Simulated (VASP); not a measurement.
# RbReO3 (Pm-3m) in VASP: notebook

Runs on RbReO3. Level: PBEsol. Tasks: single point, relaxation of the atoms.

All numbers are computed with VASP 6.6.1; they aren't measurements. Logs are shortened: lines on timing, memory, paths and dates and some standing lists are left out, and cuts for length are marked.

**1. The cell of the first run**

The structure is cubic, space group Pm-3m (No. 221). The conventional cell has a = 3.984 Å, b = 3.984 Å, c = 3.984 Å, α = 90.00°, β = 90.00°, γ = 90.00°. Rb (site symmetry m-3m) has 12 O at 2.82 Å and 8 Re at 3.45 Å within 3.7 Å. Within 2.6 Å of Re (site symmetry m-3m) lie 6 O at 1.99 Å. O (site symmetry 4/mmm) has 2 Re at 1.99 Å within 2.6 Å.

**2. Single point, PBEsol**

File INCAR:

```
SYSTEM = RbReO3
ALGO = Normal ; EDIFF = 1E-6
ENCUT = 600 ; GGA = PS
GGA_COMPAT = .False. ; ISIF = 2
ISMEAR = 1 ; LASPH = .True.
LCHARG = .False. ; LREAL = .False.
LWAVE = .False. ; NBANDS = 25
NELM = 120 ; PREC = Accurate
SIGMA = 0.15
```

File KPOINTS:

```
k-points
0
Gamma
  4 4 4
  0 0 0
```

File POSCAR:

```
RbReO3
1.0
    3.9840620000      0.0000000000      0.0000000000
    0.0000000000      3.9840620000      0.0000000000
    0.0000000000      0.0000000000      3.9840620000
Rb Re O
1 1 3
Direct
    0.0000000000      0.0000000000      0.0000000000
    0.5000000000      0.5000000000      0.5000000000
    0.5000000000      0.5000000000      0.0000000000
    0.5000000000      0.0000000000      0.5000000000
    0.0000000000      0.5000000000      0.5000000000
```

Potentials or basis: VASP PAW PBE potentials, release 64 (Rb_sv, Re, O).

The run is started by

```
$ cat potpaw_PBE.64/Rb_sv/POTCAR potpaw_PBE.64/Re/POTCAR potpaw_PBE.64/O/POTCAR > POTCAR
$ mpirun -np 1 vasp_std > vasp.out
```

OUTCAR:

```text
SYSTEM = RbReO3
   EDIFF = 1E-6
   ENCUT = 600
   GGA = PS
   ISIF = 2
   ISMEAR = 1
   LASPH = .True.
   LREAL = .False.
   NELM = 120
   PREC = Accurate

 ion  position               nearest neighbor table
   1  0.000  0.000  0.000-   3 2.82   4 2.82   5 2.82   4 2.82   5 2.82   3 2.82   5 2.82   5 2.82
                             3 2.82   4 2.82   4 2.82   3 2.82   2 3.45   2 3.45   2 3.45   2 3.45
   2  0.500  0.500  0.500-   3 1.99   4 1.99   5 1.99   3 1.99   4 1.99   5 1.99   1 3.45   1 3.45
                             1 3.45   1 3.45   1 3.45   1 3.45   1 3.45   1 3.45
   3  0.500  0.500  0.000-   2 1.99   2 1.99   1 2.82   1 2.82   1 2.82   1 2.82
   4  0.500  0.000  0.500-   2 1.99   2 1.99   1 2.82   1 2.82   1 2.82   1 2.82
   5  0.000  0.500  0.500-   2 1.99   2 1.99   1 2.82   1 2.82   1 2.82   1 2.82

  LATTYP: Found a simple cubic cell.
 ALAT       =     3.9840620000

  Lattice vectors:

 A1 = (   3.9840620000,   0.0000000000,   0.0000000000)
 A2 = (   0.0000000000,   3.9840620000,   0.0000000000)
 A3 = (   0.0000000000,   0.0000000000,   3.9840620000)

Analysis of symmetry for initial positions (statically):
=====================================================================
 Subroutine PRICEL returns:
 Original cell was already a primitive cell.

 Routine SETGRP: Setting up the symmetry group for a
 simple cubic supercell.

 Subroutine GETGRP returns: Found 48 space group operations
 (whereof 48 operations were pure point group operations)
 out of a pool of 48 trial point group operations.

The static configuration has the point symmetry O_h .

Analysis of symmetry for dynamics (positions and initial velocities):
=====================================================================
 Subroutine PRICEL returns:
 Original cell was already a primitive cell.

 Routine SETGRP: Setting up the symmetry group for a
 simple cubic supercell.

 Subroutine GETGRP returns: Found 48 space group operations
 (whereof 48 operations were pure point group operations)
 out of a pool of 48 trial point group operations.

The dynamic configuration has the point symmetry O_h .

 Subroutine INISYM returns: Found 48 space group operations
 (whereof 48 operations are pure point group operations),
 and found     1 'primitive' translations

----------------------------------------------------------------------------------------

                                     Primitive cell

  volume of cell :      63.2380

  direct lattice vectors                    reciprocal lattice vectors
     3.984062000  0.000000000  0.000000000     0.251000110  0.000000000  0.000000000
     0.000000000  3.984062000  0.000000000     0.000000000  0.251000110  0.000000000
     0.000000000  0.000000000  3.984062000     0.000000000  0.000000000  0.251000110

  length of vectors
     3.984062000  3.984062000  3.984062000     0.251000110  0.251000110  0.251000110

  position of ions in fractional coordinates (direct lattice)
     0.000000000  0.000000000  0.000000000
     0.500000000  0.500000000  0.500000000
     0.500000000  0.500000000  0.000000000
     0.500000000  0.000000000  0.500000000
     0.000000000  0.500000000  0.500000000

  ion indices of the primitive-cell ions
   primitive index   ion index
                 1           1
                 2           2
                 3           3
                 4           4
                 5           5

----------------------------------------------------------------------------------------

 KPOINTS: k-points

Automatic generation of k-mesh.
 Grid dimensions read from file:
 generate k-points for:    4    4    4

 Generating k-lattice:

  Cartesian coordinates                     Fractional coordinates (reciprocal lattice)
     0.062750027  0.000000000  0.000000000     0.250000000  0.000000000  0.000000000
     0.000000000  0.062750027  0.000000000     0.000000000  0.250000000  0.000000000
     0.000000000  0.000000000  0.062750027     0.000000000  0.000000000  0.250000000

  Length of vectors
     0.062750027  0.062750027  0.062750027

  Shift w.r.t. Gamma in fractional coordinates (k-lattice)
     0.000000000  0.000000000  0.000000000

 Subroutine IBZKPT returns following result:
 ===========================================

 Found     10 irreducible k-points:

 Following reciprocal coordinates:
            Coordinates               Weight
  0.000000  0.000000  0.000000      1.000000
  0.250000  0.000000  0.000000      6.000000
  0.500000  0.000000  0.000000      3.000000
  0.250000  0.250000  0.000000     12.000000
  0.500000  0.250000  0.000000     12.000000
  0.500000  0.500000  0.000000      3.000000
  0.250000  0.250000  0.250000      8.000000
  0.500000  0.250000  0.250000     12.000000
  0.500000  0.500000  0.250000      6.000000
  0.500000  0.500000  0.500000      1.000000
   k-points           NKPTS =     10   k-points in BZ     NKDIM =     10   number of bands    NBANDS=     25
   number of dos      NEDOS =    301   number of ions     NIONS =      5
   total plane-waves  NPLWV =  32768
   dimension x,y,z NGX =    32 NGY =   32 NGZ =   32
   dimension x,y,z NGXF=    64 NGYF=   64 NGZF=   64
   ions per type =               1   1   3
   NGX,Y,Z   is equivalent  to a cutoff of  13.35, 13.35, 13.35 a.u.
   NGXF,Y,Z  is equivalent  to a cutoff of  26.71, 26.71, 26.71 a.u.
 SYSTEM =  RbReO3
   PREC   = accura    normal or accurate (medium, high low for compatibility)
   ISTART =      0    job   : 0-new  1-cont  2-samecut
   ICHARG =      2    charge: 1-file 2-atom 10-const
   ISPIN  =      1    spin polarized calculation?
   LNONCOLLINEAR =      F non collinear calculations
   LSORBIT =      F    spin-orbit coupling
   LASPH  =      T    aspherical Exc in radial PAW
   ENCUT  =  600.0 eV  44.10 Ry    6.64 a.u.   7.96  7.96  7.96*2*pi/ulx,y,z
   NELM   =    120;   NELMIN=  2; NELMDL= -5     # of ELM steps
   EDIFF  = 0.1E-05   stopping-criterion for ELM
   LREAL  =      F    real-space projection
   EDIFFG = 0.1E-04   stopping-criterion for IOM
   NSW    =      0    number of steps for IOM
   IBRION =     -1    ionic relax: 0-MD 1-quasi-New 2-CG
   NFREE  =      0    steps in history (QN), initial steepest desc. (CG)
   ISIF   =      2    stress and relaxation
   ISYM   =      2    0-nonsym 1-usesym 2-fastsym
   POTIM  = 0.5000    time-step for ionic-motion
   TEBEG  =    0.0;   TEEND  =   0.0 temperature during run
   PSTRESS=    0.0 pullay stress
   NELECT =      34.0000    total number of electrons
   NUPDOWN=      -1.0000    fix difference up-down
   EMIN   =  10.00;   EMAX   =-10.00  energy-range for DOS
   EFERMI =   0.00;   METHOD = LEGACY
   ISMEAR =     1;   SIGMA  =   0.15  broadening in eV -4-tet -1-fermi 0-gaus
   EFERMI_NEDOS =   21; number of points for ismear=-14 and -15
   IALGO  =     38    algorithm
   IMIX   =      4    mixing-type and parameters
     AMIX     =   0.40;   BMIX     =  1.00
     AMIX_MAG =   1.60;   BMIX_MAG =  1.00
  volume/ion in A,a.u.               =      12.65        85.35
  Fermi-wavevector in a.u.,A,eV,Ry     =   1.331195  2.515594 24.110618  1.772080
  Thomas-Fermi vector in A             =   2.460225
   LORBIT       =      0    0 simple, 1 ext, 2 COOP (PROOUT), +10 PAW based schemes
   GGA     = PS    functional components
   LHFCALC =     F    Hartree Fock is set to
   AEXX    =    0.0000 exact exchange contribution
   IVDW    =     0    specifies the selected vdW correction
   LEPSILON=     F    determine dielectric tensor
   LRPA    =     F    only Hartree local field effects (RPA)
 non-spin polarized calculation
 Methfessel and Paxton  Order N= 1 SIGMA  =   0.15
  energy-cutoff  :      600.00
  volume of cell :       63.24
 maximum number of plane-waves:      2176
 NGX is ok and might be reduce to    32
   NGX = 15   NGY = 15   NGZ = 15

 number of electron      33.9999994 magnetization

 Free energy of the ion-electron system (eV)
  ---------------------------------------------------
  ext. energy  EPLUGINS =         0.00000000
  ---------------------------------------------------
  free energy    TOTEN  =       -38.08254434 eV

  energy without entropy =      -38.08017713  energy(sigma->0) =      -38.08175527

 E-fermi :   4.2989     XC(G=0): -11.4686

 val. band max:        3.8353144000   @ k =   0.2500   0.2500   0.0000
 cond. band min:       4.3408929408   @ k =   0.2500   0.2500   0.2500
 fundamental gap:      0.5055785408
 Fermi energy:         4.2989085077

 k-point     1 :       0.0000    0.0000    0.0000
  band No.  band energies     occupation
      1     -21.4358      2.00000
      2     -15.6138      2.00000
      3     -14.9096      2.00000
      4     -14.9096      2.00000
      5      -5.7762      2.00000
      6      -5.7762      2.00000
[... 17 lines left out ...]
     24       9.9013      0.00000
     25      13.8213      0.00000

 k-point     2 :       0.2500    0.0000    0.0000
  band No.  band energies     occupation
      1     -21.3870      2.00000
      2     -15.5738      2.00000
      3     -14.8971      2.00000
      4     -14.6696      2.00000
      5      -5.7074      2.00000
      6      -5.7074      2.00000
[... 17 lines left out ...]
     24      11.0830      0.00000
     25      13.5094      0.00000

 k-point     3 :       0.5000    0.0000    0.0000
  band No.  band energies     occupation
      1     -21.3371      2.00000
      2     -15.6195      2.00000
      3     -14.8846      2.00000
      4     -14.2795      2.00000
      5      -5.6362      2.00000
      6      -5.6362      2.00000
[... 160 lines left out ...]
 k-point     9 :       0.5000    0.5000    0.2500
  band No.  band energies     occupation
      1     -21.2593      2.00000
      2     -14.7885      2.00000
      3     -14.3450      2.00000
      4     -14.3450      2.00000
      5      -6.2297      2.00000
      6      -6.2297      2.00000
[... 17 lines left out ...]
     24      12.1697      0.00000
     25      13.6967      0.00000

 k-point    10 :       0.5000    0.5000    0.5000
  band No.  band energies     occupation
      1     -21.2376      2.00000
      2     -14.3027      2.00000
      3     -14.3027      2.00000
      4     -14.3027      2.00000
      5      -6.5774      2.00000
      6      -6.5774      2.00000
[... 17 lines left out ...]
     24      11.6970      0.00000
     25      14.2456      0.00000

------------------------ aborting loop because EDIFF is reached ----------------------------------------

  FORCE on cell =-STRESS in cart. coord.  units (eV):
  Direction    XX          YY          ZZ          XY          YZ          ZX
  --------------------------------------------------------------------------------------
  -------------------------------------------------------------------------------------
  Total       -2.8147988     -2.8147988     -2.8147988      0.0000000     -0.0000000      0.0000000
  in kB      -71.3148006    -71.3148006    -71.3148006      0.0000000     -0.0000000      0.0000000
  external PRESSURE =     -71.3148006 kB  Pullay stress =       0.0000000 kB

 VOLUME and BASIS-vectors are now :
 -----------------------------------------------------------------------------
  energy-cutoff  :      600.00
  volume of cell :       63.24
      direct lattice vectors                 reciprocal lattice vectors
     3.984062000  0.000000000  0.000000000     0.251000110  0.000000000  0.000000000
     0.000000000  3.984062000  0.000000000     0.000000000  0.251000110  0.000000000
     0.000000000  0.000000000  3.984062000     0.000000000  0.000000000  0.251000110

 POSITION                                       TOTAL-FORCE (eV/Angst)
 -----------------------------------------------------------------------------------
      0.00000      0.00000      0.00000         0.000000      0.000000      0.000000
      1.99203      1.99203      1.99203         0.000000      0.000000      0.000000
      1.99203      1.99203      0.00000         0.000000      0.000000      0.000000
      1.99203      0.00000      1.99203         0.000000      0.000000      0.000000
      0.00000      1.99203      1.99203         0.000000      0.000000      0.000000
 -----------------------------------------------------------------------------------
    total drift:                                0.000000     -0.000000     -0.000000

  FREE ENERGIE OF THE ION-ELECTRON SYSTEM (eV)
  ---------------------------------------------------
  free  energy   TOTEN  =       -38.0825443361 eV

  energy  without entropy=      -38.0801771335  energy(sigma->0) =      -38.08175527
```

It took 17 s on 1 thread of Intel Xeon (Emerald Rapids), shared host; peak memory 0.18 GiB.

Results:

```
Free energy            : -38.0825 eV
Pressure               : -7.1 GPa
Band gap on the k mesh : zero (bands 17 and 18 overlap by 4.11 eV)
```

Caveat: the k points lie up to 0.39 Å⁻¹ apart, too coarse for converged energies and pressures of a metal; the PAW data sets were made with another functional, which shifts forces and pressure a little; spin-orbit coupling is left out, which moves the levels of the heavy elements.

**3. Relaxation of the atoms, PBEsol**

File INCAR:

```
ALGO     = Normal         # electronic algorithm
EDIFF    = 1E-7           # SCF threshold, eV
EDIFFG   = -0.03          # ionic threshold
ENCUT    = 520            # plane-wave cutoff, eV
GGA      = PS             # functional
GGA_COMPAT= False        
IBRION   = 2              # ionic algorithm
ISIF     = 2              # what is computed and relaxed
ISMEAR   = 1              # smearing method
LASPH    = True           # aspherical terms in the spheres
LCHARG   = False          # write CHGCAR
LREAL    = False          # projectors in reciprocal space
LWAVE    = False          # write WAVECAR
NELM     = 120            # most SCF steps
NELMIN   = 4            
NSW      = 80             # ionic steps
PREC     = Accurate       # precision mode
SIGMA    = 0.15           # smearing width, eV
```

File KPOINTS:

```
k-points
0
Gamma
  4 4 4
```

POSCAR is that of step 2.

Potentials or basis: VASP PAW PBE potentials, release 64 (Rb_sv, Re, O).

The run is started by

```
$ cat potpaw_PBE.64/Rb_sv/POTCAR potpaw_PBE.64/Re/POTCAR potpaw_PBE.64/O/POTCAR > POTCAR
$ mpirun -np 1 vasp_std > vasp.out
```

Run time: 17 s. Hardware: 1 thread of Intel Xeon (Emerald Rapids), shared host; peak memory 0.17 GiB.

It converged, with:

| Quantity | Value |
| --- | --- |
| Free energy | -38.0752 eV |
| Pressure after relaxing | -7.0 GPa |
| Band gap on the k mesh | zero (bands 17 and 18 overlap by 4.11 eV) |

Final structure:
```
CELL_PARAMETERS angstrom
3.98406 0.00000 0.00000
0.00000 3.98406 0.00000
0.00000 0.00000 3.98406
ATOMIC_POSITIONS crystal
Rb 0.00000 0.00000 0.00000
Re 0.50000 0.50000 0.50000
O 0.50000 0.50000 0.00000
O 0.50000 0.00000 0.50000
O 0.00000 0.50000 0.50000
```

Levels at points of the mesh, in eV from the Fermi level:
| k point | band 13 | band 14 | band 15 | band 16 | band 17 | band 18 | band 19 | band 20 |
| --- | --- | --- | --- | --- | --- | --- | --- | --- |
| (0.00, 0.00, 0.00) | -3.44 | -2.88 | -2.88 | -2.88 | -2.36 | -2.36 | -2.36 | 1.28 |
| (0.50, 0.00, 0.00) | -4.40 | -3.95 | -3.37 | -3.37 | -2.27 | 0.65 | 0.65 | 1.28 |
| (0.50, 0.50, 0.00) | -4.71 | -3.36 | -3.36 | -2.43 | 0.65 | 0.65 | 1.54 | 2.40 |
| (0.50, 0.50, 0.50) | -5.68 | -2.39 | -2.39 | -2.39 | 1.75 | 1.75 | 1.75 | 6.55 |

Caveat: the k points lie up to 0.39 Å⁻¹ apart, too coarse for converged energies and pressures of a metal; the relaxation stopped at its first step, so nothing moved; the PAW data sets were made with another functional, which shifts forces and pressure a little; spin-orbit coupling is left out, which moves the levels of the heavy elements.

The gap in the log of VASP goes by the Fermi energy; the results here count the filled bands.